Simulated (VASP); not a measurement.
# YbAlGa (P6_3/mmc) in VASP: further runs, part 2 of 2

VASP 6.6.1.

## 3. Single point, PBEsol

INCAR

```
SYSTEM = YbAlGa
PREC     = Accurate       ! precision mode
ENCUT    = 520            ! plane-wave cutoff, eV
EDIFF    = 1E-7           ! SCF threshold, eV
ISMEAR   = -1             ! smearing method
SIGMA    = 0.15           ! smearing width, eV
LREAL    = .FALSE.        ! projectors in reciprocal space
LASPH    = .TRUE.         ! aspherical terms in the spheres
NELM     = 80             ! most SCF steps
ALGO     = Normal         ! electronic algorithm
ISIF     = 2              ! what is computed and relaxed
LWAVE    = .FALSE.        ! write WAVECAR
LCHARG   = .FALSE.        ! write CHGCAR
GGA      = PS             ! functional
NBANDS   = 49             ! bands
```

KPOINTS

```
regular mesh
0
G
  3 3 2
  0 0 0
```

POSCAR

```
YbAlGa
1.0
    4.5559300000      0.0000000000      0.0000000000
   -2.2779650000      3.9455511179      0.0000000000
    0.0000000000      0.0000000000      7.1523320000
Yb Al Ga
2 2 2
Direct
    0.0000000000      0.0000000000      0.0000000000
    0.0000000000      0.0000000000      0.5000000000
    0.6666670000      0.3333330000      0.7500000000
    0.3333330000      0.6666670000      0.2500000000
    0.6666670000      0.3333330000      0.2500000000
    0.3333330000      0.6666670000      0.7500000000
```

Potentials or basis: VASP PAW PBE potentials, release 64 (Yb, Al, Ga_d).

Launch:

```console
> cat potpaw_PBE.64/Yb/POTCAR potpaw_PBE.64/Al/POTCAR potpaw_PBE.64/Ga_d/POTCAR > POTCAR
> mpirun -np 1 vasp_std > vasp.out
```

OUTCAR:

```text
SYSTEM = YbAlGa
   PREC = Accurate
   ENCUT = 520
   EDIFF = 1E-7
   ISMEAR = -1
   LREAL = .FALSE.
   LASPH = .TRUE.
   NELM = 80
   ISIF = 2
   GGA = PS

 ion  position               nearest neighbor table
   1  0.000  0.000  0.000-   3 3.18   4 3.18   5 3.18   6 3.18   3 3.18   5 3.18   4 3.18   6 3.18
                             3 3.18   5 3.18   4 3.18   6 3.18   2 3.58   2 3.58
   2  0.000  0.000  0.500-   3 3.18   4 3.18   5 3.18   6 3.18   3 3.18   5 3.18   4 3.18   6 3.18
                             3 3.18   5 3.18   4 3.18   6 3.18   1 3.58   1 3.58
   3  0.667  0.333  0.750-   6 2.63   6 2.63   6 2.63   1 3.18   2 3.18   1 3.18   2 3.18   1 3.18
                             2 3.18
   4  0.333  0.667  0.250-   5 2.63   5 2.63   5 2.63   1 3.18   2 3.18   2 3.18   1 3.18   2 3.18
                             1 3.18
   5  0.667  0.333  0.250-   4 2.63   4 2.63   4 2.63   1 3.18   2 3.18   1 3.18   2 3.18   1 3.18
                             2 3.18
   6  0.333  0.667  0.750-   3 2.63   3 2.63   3 2.63   1 3.18   2 3.18   2 3.18   1 3.18   2 3.18
                             1 3.18

  LATTYP: Found a hexagonal cell.
 ALAT       =     4.5559300000
 C/A-ratio  =     1.5698950598

  Lattice vectors:

 A1 = (   4.5559300000,   0.0000000000,   0.0000000000)
 A2 = (  -2.2779650000,   3.9455511179,   0.0000000000)
 A3 = (   0.0000000000,   0.0000000000,   7.1523320000)

Analysis of symmetry for initial positions (statically):
=====================================================================
 Subroutine PRICEL returns:
 Original cell was already a primitive cell.

 Routine SETGRP: Setting up the symmetry group for a
 hexagonal supercell.

 Subroutine GETGRP returns: Found 24 space group operations
 (whereof 12 operations were pure point group operations)
 out of a pool of 24 trial point group operations.

The static configuration has the point symmetry D_3d.
 The point group associated with its full space group is D_6h.

Analysis of symmetry for dynamics (positions and initial velocities):
=====================================================================
 Subroutine PRICEL returns:
 Original cell was already a primitive cell.

 Routine SETGRP: Setting up the symmetry group for a
 hexagonal supercell.

 Subroutine GETGRP returns: Found 24 space group operations
 (whereof 12 operations were pure point group operations)
 out of a pool of 24 trial point group operations.

The dynamic configuration has the point symmetry D_3d.
 The point group associated with its full space group is D_6h.

 Subroutine INISYM returns: Found 24 space group operations
 (whereof 12 operations are pure point group operations),
 and found     1 'primitive' translations

----------------------------------------------------------------------------------------

                                     Primitive cell

  volume of cell :     128.5679

  direct lattice vectors                    reciprocal lattice vectors
     4.555930000  0.000000000  0.000000000     0.219494154  0.126725009  0.000000000
    -2.277965000  3.945551118  0.000000000     0.000000000  0.253450018  0.000000000
     0.000000000  0.000000000  7.152332000     0.000000000  0.000000000  0.139814539

  length of vectors
     4.555930000  4.555930000  7.152332000     0.253450018  0.253450018  0.139814539

  position of ions in fractional coordinates (direct lattice)
     0.000000000  0.000000000  0.000000000
     0.000000000  0.000000000  0.500000000
     0.666667000  0.333333000  0.750000000
[... 43 lines left out ...]
  0.333333  0.333333  0.000000      2.000000
  0.000000  0.000000  0.500000      1.000000
  0.333333 -0.000000  0.500000      6.000000
  0.333333  0.333333  0.500000      2.000000
   k-points           NKPTS =      6   k-points in BZ     NKDIM =      6   number of bands    NBANDS=     49
   number of dos      NEDOS =    301   number of ions     NIONS =      6
   total plane-waves  NPLWV =  69984
   dimension x,y,z NGX =    36 NGY =   36 NGZ =   54
   dimension x,y,z NGXF=    72 NGYF=   72 NGZF=  108
   ions per type =               2   2   2
   NGX,Y,Z   is equivalent  to a cutoff of  13.14, 13.14, 12.55 a.u.
   NGXF,Y,Z  is equivalent  to a cutoff of  26.27, 26.27, 25.10 a.u.
 SYSTEM =  YbAlGa
   PREC   = accura    normal or accurate (medium, high low for compatibility)
   ISTART =      0    job   : 0-new  1-cont  2-samecut
   ICHARG =      2    charge: 1-file 2-atom 10-const
   ISPIN  =      1    spin polarized calculation?
   LNONCOLLINEAR =      F non collinear calculations
   LSORBIT =      F    spin-orbit coupling
   LASPH  =      T    aspherical Exc in radial PAW
   ENCUT  =  520.0 eV  38.22 Ry    6.18 a.u.   8.47  8.47 13.30*2*pi/ulx,y,z
   NELM   =     80;   NELMIN=  2; NELMDL= -5     # of ELM steps
   EDIFF  = 0.1E-06   stopping-criterion for ELM
   LREAL  =      F    real-space projection
   EDIFFG = 0.1E-05   stopping-criterion for IOM
   NSW    =      0    number of steps for IOM
   IBRION =     -1    ionic relax: 0-MD 1-quasi-New 2-CG
   NFREE  =      0    steps in history (QN), initial steepest desc. (CG)
   ISIF   =      2    stress and relaxation
   ISYM   =      2    0-nonsym 1-usesym 2-fastsym
   POTIM  = 0.5000    time-step for ionic-motion
   TEBEG  =    0.0;   TEEND  =   0.0 temperature during run
   PSTRESS=    0.0 pullay stress
   NELECT =      80.0000    total number of electrons
   NUPDOWN=      -1.0000    fix difference up-down
   EMIN   =  10.00;   EMAX   =-10.00  energy-range for DOS
   EFERMI =   0.00;   METHOD = LEGACY
   ISMEAR =    -1;   SIGMA  =   0.15  broadening in eV -4-tet -1-fermi 0-gaus
   EFERMI_NEDOS =   21; number of points for ismear=-14 and -15
   IALGO  =     38    algorithm
   IMIX   =      4    mixing-type and parameters
     AMIX     =   0.40;   BMIX     =  1.00
     AMIX_MAG =   1.60;   BMIX_MAG =  1.00
  volume/ion in A,a.u.               =      21.43       144.60
  Fermi-wavevector in a.u.,A,eV,Ry     =   1.397636  2.641149 26.577430  1.953386
  Thomas-Fermi vector in A             =   2.520873
   LORBIT       =      0    0 simple, 1 ext, 2 COOP (PROOUT), +10 PAW based schemes
   GGA     = PS    functional components
   LHFCALC =     F    Hartree Fock is set to
   AEXX    =    0.0000 exact exchange contribution
   IVDW    =     0    specifies the selected vdW correction
   LEPSILON=     F    determine dielectric tensor
   LRPA    =     F    only Hartree local field effects (RPA)
 non-spin polarized calculation
  energy-cutoff  :      520.00
  volume of cell :      128.57
 maximum number of plane-waves:      3471
 NGX is ok and might be reduce to    36
   NGX = 17   NGY = 17   NGZ = 27

 number of electron      79.9999968 magnetization

 Free energy of the ion-electron system (eV)
  ---------------------------------------------------
  ext. energy  EPLUGINS =         0.00000000
  ---------------------------------------------------
  free energy    TOTEN  =       -25.61592136 eV

  energy without entropy =      -24.99155517  energy(sigma->0) =      -25.30373827

 E-fermi :   4.0739     XC(G=0): -10.6704

 val. band max:        3.8052096996   @ k =   0.3333  -0.0000   0.0000
 cond. band min:       4.1357313697   @ k =   0.3333  -0.0000   0.5000
 fundamental gap:      0.3305216701
 Fermi energy:         4.0738518992

 k-point     1 :       0.0000    0.0000    0.0000
  band No.  band energies     occupation
      1     -47.4463      2.00000
      2     -47.4371      2.00000
      3     -19.8573      2.00000
      4     -19.6907      2.00000
      5     -19.6907      2.00000
      6     -19.6598      2.00000
[... 301 lines left out ...]
     48       8.1101      0.00000
     49       8.8643      0.00000

------------------------ aborting loop because EDIFF is reached ----------------------------------------

  FORCE on cell =-STRESS in cart. coord.  units (eV):
  Direction    XX          YY          ZZ          XY          YZ          ZX
  --------------------------------------------------------------------------------------
  -------------------------------------------------------------------------------------
  Total       -3.5350581     -3.5350581     -3.7478451      0.0000000      0.0000000      0.0000000
  in kB      -44.0529256    -44.0529256    -46.7046184      0.0000000      0.0000000      0.0000000
  external PRESSURE =     -44.9368232 kB  Pullay stress =       0.0000000 kB

 VOLUME and BASIS-vectors are now :
 -----------------------------------------------------------------------------
  energy-cutoff  :      520.00
  volume of cell :      128.57
      direct lattice vectors                 reciprocal lattice vectors
     4.555930000  0.000000000  0.000000000     0.219494154  0.126725009  0.000000000
    -2.277965000  3.945551118  0.000000000     0.000000000  0.253450018  0.000000000
     0.000000000  0.000000000  7.152332000     0.000000000  0.000000000  0.139814539

 POSITION                                       TOTAL-FORCE (eV/Angst)
 -----------------------------------------------------------------------------------
      0.00000      0.00000      0.00000        -0.000000     -0.000000      0.000000
      0.00000      0.00000      3.57617        -0.000000     -0.000000      0.000000
      2.27797      1.31518      5.36425        -0.000000     -0.000000      0.000000
     -0.00000      2.63037      1.78808        -0.000000     -0.000000      0.000000
      2.27797      1.31518      1.78808         0.000000     -0.000000     -0.000000
     -0.00000      2.63037      5.36425        -0.000000      0.000000     -0.000000
 -----------------------------------------------------------------------------------
    total drift:                                0.000000     -0.000000      0.000000

  FREE ENERGIE OF THE ION-ELECTRON SYSTEM (eV)
  ---------------------------------------------------
  free  energy   TOTEN  =       -25.6159213639 eV

  energy  without entropy=      -24.9915551709  energy(sigma->0) =      -25.30373827
```

Run time: 3 min. Hardware: 1 thread of Intel Xeon 6975P-C (Granite Rapids), shared host; peak memory 0.26 GiB.

Results:

* Free energy: -25.6159 eV
* Pressure: -4.5 GPa
* Band gap on the k mesh: zero (bands 40 and 41 overlap by 0.81 eV)

Stress tensor (GPa, compression positive):
```
-4.41  0.00  0.00
 0.00 -4.41  0.00
 0.00  0.00 -4.67
```

Caveat: the k points lie up to 0.53 Å⁻¹ apart, too coarse for converged energies and pressures of a metal; the PAW data sets were made with another functional, which shifts forces and pressure a little; spin-orbit coupling is left out, which moves the levels of the heavy elements. Spin polarisation is off, so any magnetic state and its effect on volume and gap are missing.
